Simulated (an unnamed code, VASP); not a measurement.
## Cross-check of ZnO (zincite) between VASP and the unnamed code

Wanted: the spread between two codes on one cell, functional and k mesh. The cell is taken from a series of runs on this material, whose earlier steps may have relaxed, scaled, displaced or heated it; both programs get it as it stands.

Method: plane waves, with VASP 6.6.1 beside it; PBE, in the unnamed code.

## (1) The structure

The structure is hexagonal, space group P6_3mc (No. 186). Conventional cell: a = 3.183 Å, b = 3.183 Å, c = 5.099 Å, α = 90.00°, β = 90.00°, γ = 120.00°. Nearest to Zn lie 4 O at 1.93 to 1.94 Å. O has 4 Zn at 1.93 to 1.94 Å nearest. Farther neighbours and most contacts between anions are not listed.

Coordinates:

```xyz
4
Lattice="3.1830 0.0000 0.0000 -1.5915 2.7565 0.0000 0.0000 0.0000 5.0994" Properties=species:S:1:pos:R:3 pbc="T T T"
Zn    1.5915    0.9188    0.0000
Zn    0.0000    1.8377    2.5497
O     0.0000    1.8377    4.4825
O     1.5915    0.9188    1.9327
```

## (2) VASP: single point, PBE, pair 1

With cell and atoms fixed, the geometry can't cause a difference; cores, projectors, grids and the points listed under the comparison can.

Lines of VASP's logs that name or quote its potential files are left out.

Input file INCAR:

```
SYSTEM = ZnO
PREC = Accurate
ENCUT = 520
EDIFF = 1E-06
NELM = 120
ISMEAR = 0
SIGMA = 0.01
LREAL = .FALSE.
ALGO = Normal
GGA = PE
NBANDS = 24
LORBIT = 11
LWAVE = .FALSE.
LCHARG = .FALSE.
ISIF = 2
LASPH = .TRUE.
GGA_COMPAT = .FALSE.
EFERMI = MIDGAP
KPAR = 2
```

Input file POSCAR:

```
ZnO
1.0
    3.1829769797      0.0000000000      0.0000000000
   -1.5914884899      2.7565389241      0.0000000000
    0.0000000000      0.0000000000      5.0994402224
Zn O
2 2
Direct
    0.6666666666      0.3333333332      0.0000000000
    0.3333333332      0.6666666666      0.5000000000
    0.3333333332      0.6666666666      0.8790100000
    0.6666666666      0.3333333332      0.3790100000
```

Input file KPOINTS:

```
Automatic mesh
0
Gamma
8 8 5
0 0 0
```

PAW data sets: Zn and O (PBE family, release 64).

Command:

```console
> mpirun -np 2 vasp_std
```

Numbers of over 12 decimals in the logs are rounded to 6 here.

What it wrote:

```text
[banner, memory and clock lines left out]
running    2 mpi-ranks, on    1 nodes
 distrk:  each k-point on    1 cores,    2 groups
 distr:  one band on    1 cores,    1 groups

 POSCAR found type information on POSCAR ZnO
 POSCAR found :  2 types and       4 ions
 LDA part: xc-table for (Slater+PW92), standard interpolation
 POSCAR, INCAR and KPOINTS ok, starting setup
 FFT: planning ... GRIDC
 FFT: planning ... GRID_SOFT
 FFT: planning ... GRID
 WAVECAR not read
 entering main loop
       N       E                     dE             d eps       ncg     rms          rms(c)
DAV:   1     0.289451787505E+03    0.28945E+03   -0.18986E+04  1448   0.224E+03
DAV:   2     0.665813913611E+01   -0.28279E+03   -0.26797E+03  1568   0.433E+02
DAV:   3    -0.204684669201E+02   -0.27127E+02   -0.26924E+02  1640   0.141E+02
DAV:   4    -0.208785846068E+02   -0.41012E+00   -0.40991E+00  1656   0.182E+01
DAV:   5    -0.208810179246E+02   -0.24333E-02   -0.24333E-02  1664   0.134E+00    0.162E+01
DAV:   6    -0.174598166747E+02    0.34212E+01   -0.86964E+00  2392   0.649E+01    0.102E+01
DAV:   7    -0.176534743353E+02   -0.19366E+00   -0.27598E+00  1456   0.179E+01    0.594E+00
DAV:   8    -0.176675745462E+02   -0.14100E-01   -0.55837E-01  2184   0.783E+00    0.164E+00
DAV:   9    -0.176172271490E+02    0.50347E-01   -0.12364E-01  2256   0.676E+00    0.301E-01
DAV:  10    -0.176202508439E+02   -0.30237E-02   -0.43295E-02  1488   0.147E+00    0.156E-01
DAV:  11    -0.176201593347E+02    0.91509E-04   -0.10635E-03  2048   0.469E-01    0.370E-02
DAV:  12    -0.176202195708E+02   -0.60236E-04   -0.13069E-04  1728   0.210E-01    0.316E-02
DAV:  13    -0.176202125796E+02    0.69913E-05   -0.27180E-05  2096   0.137E-01    0.109E-02
DAV:  14    -0.176202125120E+02    0.67543E-07   -0.13351E-05  1560   0.339E-02    0.366E-03
DAV:  15    -0.176202120433E+02    0.46872E-06   -0.97469E-07  1024   0.906E-03
   1 F= -.17620212E+02 E0= -.17620212E+02  d E =0.000000E+00
```

Parts of OUTCAR (step 2):

```text
ion  position               nearest neighbor table
   1  0.667  0.333  0.000-   4 1.93   3 1.94   3 1.94   3 1.94
   2  0.333  0.667  0.500-   3 1.93   4 1.94   4 1.94   4 1.94
   3  0.333  0.667  0.879-   2 1.93   1 1.94   1 1.94   1 1.94
   4  0.667  0.333  0.379-   1 1.93   2 1.94   2 1.94   2 1.94

  LATTYP: Found a hexagonal cell.
 ALAT       =     3.1829769797
 C/A-ratio  =     1.6020977390

 Subroutine GETGRP returns: Found 12 space group operations
 (whereof  6 operations were pure point group operations)

The static configuration has the point symmetry C_3v.
 The point group associated with its full space group is C_6v.

 Found     30 irreducible k-points:

   k-points           NKPTS =     30   k-points in BZ     NKDIM =     30   number of bands    NBANDS=     24

   dimension x,y,z NGX =    24 NGY =   24 NGZ =   40
   dimension x,y,z NGXF=    48 NGYF=   48 NGZF=   80

   ENCUT  =  520.0 eV  38.22 Ry    6.18 a.u.   5.92  5.92  9.48*2*pi/ulx,y,z

   NELECT =      36.0000    total number of electrons

 k-points in reciprocal lattice and weights: Automatic mesh
   0.00000000  0.00000000  0.00000000       0.003
   0.12500000  0.00000000  0.00000000       0.019
   0.25000000  0.00000000  0.00000000       0.019
   0.37500000  0.00000000  0.00000000       0.019
   0.50000000  0.00000000  0.00000000       0.009
   0.12500000  0.12500000  0.00000000       0.019
   0.25000000  0.12500000  0.00000000       0.038
   0.37500000  0.12500000  0.00000000       0.038
   0.25000000  0.25000000  0.00000000       0.019
[...]
0.25000000  0.25000000  0.40000000       0.038
   0.37500000  0.25000000  0.40000000       0.038

 average (electrostatic) potential at core
       1 -35.3176       2 -35.3176       3 -72.7850       4 -72.7850

 E-fermi :   2.2277

 k-point     1 :       0.0000    0.0000    0.0000
  band No.  band energies     occupation
    ...
     14       0.9013      2.00000
     15       0.9013      2.00000
     16       1.6967      2.00000
     17       1.7877      2.00000
     18       1.7877      2.00000
     19       2.6677      0.00000
     20       7.2245      0.00000
     21      10.2596      0.00000
     22      14.9486      0.00000
     23      14.9486      0.00000
    ...

 k-point     2 :       0.1250    0.0000    0.0000
  band No.  band energies     occupation
    ...
     14       0.3336      2.00000
     15       0.6796      2.00000
     16       0.9943      2.00000
     17       1.5829      2.00000
     18       1.6689      2.00000
     19       3.6785      0.00000
     20       7.8750      0.00000
     21      10.2308      0.00000
     22      13.4944      0.00000
     23      15.1224      0.00000
    ...

 k-point     3 :       0.2500    0.0000    0.0000
  band No.  band energies     occupation
    ...
     14      -0.8432      2.00000
     15       0.0543      2.00000
     16       0.1412      2.00000
     17       1.2352      2.00000
     18       1.3626      2.00000
     19       5.1798      0.00000
     20       9.1257      0.00000
     21      10.1004      0.00000
     22      11.6243      0.00000
     23      13.7911      0.00000
    ...

  Total        4.5393500      4.5393500      5.1273987     -0.0000000      0.0000000      0.0000000
  in kB      162.5489317    162.5489317    183.6062825     -0.0000000      0.0000000      0.0000000
  external PRESSURE =     169.5680487 kB  Pullay stress =       0.0000000 kB

  energy-cutoff  :      520.00
  volume of cell :       44.74
      direct lattice vectors                 reciprocal lattice vectors
     3.182976980  0.000000000  0.000000000     0.314171295  0.181386882  0.000000000
    -1.591488490  2.756538924  0.000000000     0.000000000  0.362773764  0.000000000
     0.000000000  0.000000000  5.099440222     0.000000000  0.000000000  0.196099955

 POSITION                                       TOTAL-FORCE (eV/Angst)
 -----------------------------------------------------------------------------------
      1.59149      0.91885      0.00000        -0.000000     -0.000000     -0.097293
     -0.00000      1.83769      2.54972        -0.000000      0.000000     -0.097293
     -0.00000      1.83769      4.48246         0.000000      0.000000      0.097293
      1.59149      0.91885      1.93274        -0.000000      0.000000      0.097293
 -----------------------------------------------------------------------------------
    total drift:                                0.000001      0.000002      0.001256

  FREE ENERGIE OF THE ION-ELECTRON SYSTEM (eV)
  ---------------------------------------------------
  free  energy   TOTEN  =       -17.6202120433 eV

  energy  without entropy=      -17.6202120433  energy(sigma->0) =      -17.62021204

 total charge
# of ion       s       p       d       tot
------------------------------------------
    1        0.476   0.546   9.929  10.951
    2        0.476   0.546   9.929  10.951
    3        1.549   3.496   0.000   5.045
    4        1.549   3.496   0.000   5.045
--------------------------------------------------
tot          4.050   8.084  19.857  31.992

[... 3 further parts left out ...]
```

The run ends at a pressure of 16.96 GPa, with forces up to 0.097 eV/Å.

## (3) the unnamed code: single point, PBE, pair 1

The unnamed code runs on its default PAW (the set named soft_2) files.

The same cell, functional and mesh now go to the unnamed code, which takes its cutoff from its data sets.

Input file input.yaml:

```yaml
crystal:
  lattice:
    - [3.1829769797, 0.0, 0.0]
    - [-1.5914884899, 2.7565389241, 0.0]
    - [0.0, 0.0, 5.0994402224]
  atoms:
    - { symbol: Zn, position: [0.6666666667, 0.3333333333, 0.0] }
    - { symbol: Zn, position: [0.3333333333, 0.6666666667, 0.5] }
    - { symbol: O, position: [0.3333333333, 0.6666666667, 0.87901] }
    - { symbol: O, position: [0.6666666667, 0.3333333333, 0.37901] }
kpoints:
  mp_grid: { grid: [8, 8, 5] }
scf:
  occupations: { method: fixed }
hamiltonian:
  xc: pbe
  pseudopotentials: { kind: paw }
output:
  optics:
    e_range: [0, 14]
    de: 0.05
    sigma: 0.1
    nscf_kmesh: { grid: [9, 9, 5] }
    bands: { spectra_wanted_up_to: 14 }
```

Command:

```console
> dft run input.yaml --threads 4 --pin off --max-ram 8192MiB --backend cpu --events-out ev --progress --plain --runs-dir out
```

What it wrote:

```text
Engine: dft, x86_64-unknown-linux-gnu
Pseudopotentials: kind: paw
Pseudopotential: Zn, paw, valence charge 12, recommended cutoff 420 eV (normal), Zn.paw
Pseudopotential: O, paw, valence charge 6, recommended cutoff 420 eV (normal), O.paw
Functional definition: PBE
  parameter kappa = 0.804
  parameter beta = 0.066725
  exchange = pbe_x(kappa = kappa, mu = beta*pi^2/3)
  correlation = pbe_c(beta = beta)
Crystal: 4 atoms, lattice volume = 44.742 Å³
Basis set: ecut = 420 eV, 857 PW (Γ)
Bands: 22, of which v1, the nominal top of the filled ones, is band 18 counted from 1 (17 counted from 0)
Symmetry: 12 space group operations
Space group: P63mc (ITA 186), of the structure as read, at distance tolerance 3.6e-5 Å
k-points: 30 of 320 (time reversal used)
Non-local potential: Zn, projectors of the file, l = 0: 2, l = 1: 2, l = 2: 3, l = 3: 1
Non-local potential: O, projectors of the file, l = 0: 2, l = 1: 2, l = 2: 1
PAW form: soft (Blöchl's): semilocal exchange-correlation on the pseudo side does not see the compensation charge
PAW one-centre angular grid: Zn, 590 points (default); XC on 64 Gauss nodes
PAW one-centre angular grid: O, 110 points (default); XC on 64 Gauss nodes
Initial density: superposition of atomic densities (neutral atoms: chi_scale 0, normalization atom), corrected by the library's trained network
Initial wavefunctions: pseudopotential atomic-orbital guess
Functional: x = pbe(κ = 0.804, μ = 0.219515), c = pbe(β = 0.066725)
SCF iter   1: F=—  HF=-7773.488110 eV  |F-HF|=—  |Δ(HF+E_count)|=         —  Δρ=8.97e-4  dr2=1.40e-4  ethr=1.77e-3  ⟨swp⟩=5.3  Hψ=2738  notcnv=0  defer=54
preconditioner: auto → Resta (q_TF=auto, 2.631 Å⁻¹)  ε∞=7.4  [insulator: Δε(μ)=0.897 eV  Ē_g=13.129 eV  n_scr=22 (ndim 8)  ℏωp=33.3 eV  f_vac=0.028  ε∞_Penn≈7.4]
SCF iter   2: F=—  HF=-7773.489114 eV  |F-HF|=—  |Δ(HF+E_count)|=   1.00e-3  Δρ=4.29e-4  dr2=2.76e-5  ethr=3.90e-7  ⟨swp⟩=2.5  Hψ=1633  notcnv=0  defer=60
SCF iter   3: F=—  HF=-7773.489207 eV  |F-HF|=—  |Δ(HF+E_count)|=   9.35e-5  Δρ=2.46e-4  dr2=1.22e-5  ethr=7.66e-8  ⟨swp⟩=2.0  Hψ=1146  notcnv=0  defer=15
SCF iter   4: F=—  HF=-7773.489253 eV  |F-HF|=—  |Δ(HF+E_count)|=   4.56e-5  Δρ=8.97e-5  dr2=2.52e-6  ethr=3.39e-8  ⟨swp⟩=2.0  Hψ=1253  notcnv=0  defer=34
SCF iter   5: F=—  HF=-7773.489252 eV  |F-HF|=—  |Δ(HF+E_count)|=   1.09e-6  Δρ=2.76e-5  dr2=2.90e-7  ethr=7.01e-9  ⟨swp⟩=2.3  Hψ=1130  notcnv=0
SCF iter   6: F=—  HF=-7773.489252 eV  |F-HF|=—  |Δ(HF+E_count)|=   3.91e-7  Δρ=1.38e-5  dr2=4.63e-8  ethr=8.04e-10  ⟨swp⟩=2.0  Hψ=1174  notcnv=0
SCF iter   7: F=—  HF=-7773.489252 eV  |F-HF|=—  |Δ(HF+E_count)|=   3.49e-8  Δρ=2.09e-6  dr2=2.34e-9  ethr=1.29e-10  ⟨swp⟩=2.0  Hψ=1155  notcnv=0
SCF iter   8: F=—  HF=-7773.489252 eV  |F-HF|=—  |Δ(HF+E_count)|=   1.38e-9  Δρ=6.94e-7  dr2=2.65e-10  ethr=6.51e-12  ⟨swp⟩=2.0  Hψ=1134  notcnv=0
SCF iter   9: F=-7773.489252 eV  HF=-7773.489252 eV  |F-HF|=1.09e-11  |Δ(HF+E_count)|=  2.99e-10  Δρ=1.51e-7  dr2=7.04e-12  ethr=1.00e-12  ⟨swp⟩=3.1  Hψ=2558  notcnv=0
SCF 1 converged in 9 iterations: F = -7773.489252 eV  dr2 = 7.04e-12
  greatest PAW one-centre occupation: 0.987 electrons in one spin orbital (limit 2), on the Zn atom at site 1 (counted from 0), in its partial waves of l = 2
NSCF: frozen V_eff on 36 k-points
NSCF: frozen V_eff on 1 k-points
[...]
output.optics: what the bands over the 35 summed would add to eps1, eps2 and the energy-loss function is held between a lower and an upper bound (7 Lanczos steps). eps1, eps2 and their loss function (loss_summed_bands) are given on every row as the summed bands alone make them. Along an axis, on a row where the two bounds hold the loss function to about 1 % of the greater of itself and 0.5 % of |1/eps|, its cell (loss_completed) is given, with the completed eps1 and eps2 that it is formed of (a cell that is left empty reads nan in the table and null in the record). The two bounds hold it so along every axis on all 281 rows up to 14.000 eV. [rest of the remark cut]
SCF converged after 9 iterations
Free energy (F): -7773.489252 eV
Harris-Foulkes:  -7773.489252 eV  (|F-HF|=1.09e-11)
Internal energy: -7773.489252 eV  (E = F + TS)
E sigma→0 (E₀):  -7773.489252 eV
Fermi energy:    8.189971 eV
--- Per-component energies (eV) ---
  E_band       = 92.491548
  E_kinetic    = 615.589611
  E_local      = -3909.221035  (includes V_loc(G=0)·N_el)
  E_nonlocal   = 1335.806697
  E_hartree    = 1610.311327
  E_xc         = -421.424734
  E_vxc        = -291.866458  (∫ρ·V_xc dr)
  E_paw        = -3980.222239  (= ΣΔE_a)
  E_vpaw       = -878.444261  (= ΣTr[D̂ρ^β])
  E_aug_tail   = 0.004274  (compensation charges beyond the density's cutoff)
  E_ewald      = -3024.333153
  E_smearing   = -0.000000  (= −TS)
  E_closure    = -0.000000  (closes the sum)
  Σ components = -7773.489252   (vs F -7773.489252, Δ=0.00e0)
--- Band table (eV; the first three rows and the last of 30) ---
  k-point 0: bands = [... 14 lower, 7.3057, 8.0974, 8.1900, 8.1900, 9.0826, 13.6476, 16.6599, 21.3810]
  k-point 1: bands = [... 14 lower, 7.3909, 7.3983, 8.1070, 8.1070, 9.9172, 13.2943, 16.9716, 21.3740]
  k-point 2: bands = [... 14 lower, 7.6146, 7.6146, 7.8884, 7.8884, 11.1780, 12.3860, 17.8848, 19.4042]
  k-point 29: bands = [... 14 lower, 5.1969, 5.7870, 6.6656, 6.8735, 15.4552, 15.7803, 16.6646, 17.3091]
```

It took 19 s on 4 threads of Intel Xeon Platinum 8375C at 2.90GHz (Ice Lake), shared host; peak memory 0.79 GiB.

The column dr2 measures how far the density is from self-consistency, as an energy; F and HF (Harris–Foulkes) agree once it is small.

## (4) Side by side

Known differences besides the potentials themselves: fixed occupations in the unnamed code, narrow Gaussian smearing in VASP; the cutoff is 420 eV in the unnamed code and 520 eV in VASP. Total energies have different zeros and are not compared.

Compared:

```
              quantity  unnamed  VASP  difference
gap on the k mesh (eV)   0.893  0.880      +0.013
```

A gap on the mesh is an upper bound, since the band edges may lie between its points.

## (5) VASP: single point, PBE, pair 2

With cell and atoms fixed, the geometry can't cause a difference; cores, projectors, grids and the points listed under the comparison can. The cell compared in this pair holds 45.69 Å³, against 44.74 Å³ for the pair before.

INCAR is that of step 2.

Input file POSCAR:

```
ZnO
1.0
    3.2053930491      0.0000000000      0.0000000000
   -1.6026965246      2.7759518096      0.0000000000
    0.0000000000      0.0000000000      5.1353529565
Zn O
2 2
Direct
    0.6666666666      0.3333333332      0.0000000000
    0.3333333332      0.6666666666      0.5000000000
    0.3333333332      0.6666666666      0.8790100000
    0.6666666666      0.3333333332      0.3790100000
```

KPOINTS is that of step 2.

Command:

```console
> mpirun -np 2 vasp_std
```

What it wrote:

```text
[... set-up lines as in an earlier step ...]
 entering main loop
       N       E                     dE             d eps       ncg     rms          rms(c)
DAV:   1     0.289806705597E+03    0.28981E+03   -0.18733E+04  1456   0.222E+03
DAV:   2     0.642025263271E+01   -0.28339E+03   -0.27030E+03  1592   0.433E+02
DAV:   3    -0.205633699351E+02   -0.26984E+02   -0.26808E+02  1624   0.141E+02
DAV:   4    -0.209583623275E+02   -0.39499E+00   -0.39481E+00  1672   0.181E+01
[...]
DAV:  13    -0.177095209732E+02    0.66689E-05   -0.26727E-05  2088   0.129E-01    0.107E-02
DAV:  14    -0.177095207702E+02    0.20300E-06   -0.12409E-05  1560   0.367E-02    0.367E-03
DAV:  15    -0.177095202998E+02    0.47040E-06   -0.10282E-06  1072   0.944E-03
   1 F= -.17709520E+02 E0= -.17709520E+02  d E =0.000000E+00
```

From OUTCAR (step 5):

```text
  Total        3.4934276      3.4934276      4.0560882     -0.0000000     -0.0000000      0.0000000
  in kB      122.4894881    122.4894881    142.2179670     -0.0000000     -0.0000000      0.0000000
  external PRESSURE =     129.0656477 kB  Pullay stress =       0.0000000 kB

 POSITION                                       TOTAL-FORCE (eV/Angst)
 -----------------------------------------------------------------------------------
      1.60270      0.92532      0.00000        -0.000000      0.000000     -0.089137
     -0.00000      1.85063      2.56768        -0.000000     -0.000000     -0.089137
     -0.00000      1.85063      4.51403         0.000000      0.000000      0.089137
      1.60270      0.92532      1.94635         0.000000      0.000000      0.089137
 -----------------------------------------------------------------------------------
    total drift:                                0.000001      0.000002      0.000772

  FREE ENERGIE OF THE ION-ELECTRON SYSTEM (eV)
  ---------------------------------------------------
  free  energy   TOTEN  =       -17.7095202998 eV

  energy  without entropy=      -17.7095202998  energy(sigma->0) =      -17.70952030

[... 1 part as in an earlier step ...]

[... 2 further parts left out ...]
[key lines of the parts left out:]
E-fermi :   2.0076
```

The run ends at a pressure of 12.91 GPa, with forces up to 0.089 eV/Å.

(Part 1 of 2 ends here.)

[Lines on the potential files, build, host, timing and source positions are cut from VASP's logs without a mark.]

[Logs are printed without paths, hosts, clocks, repeated set-up lines and the standing remarks that a program may print on its own settings, such as how far it seeks lower states.]

[Hosts, paths, dates, database ids (printed as entryN), source tags and the programs' standing remarks are cut or masked in the printed files.]

[VASP runs that did not converge can be left out without a line of their own.]
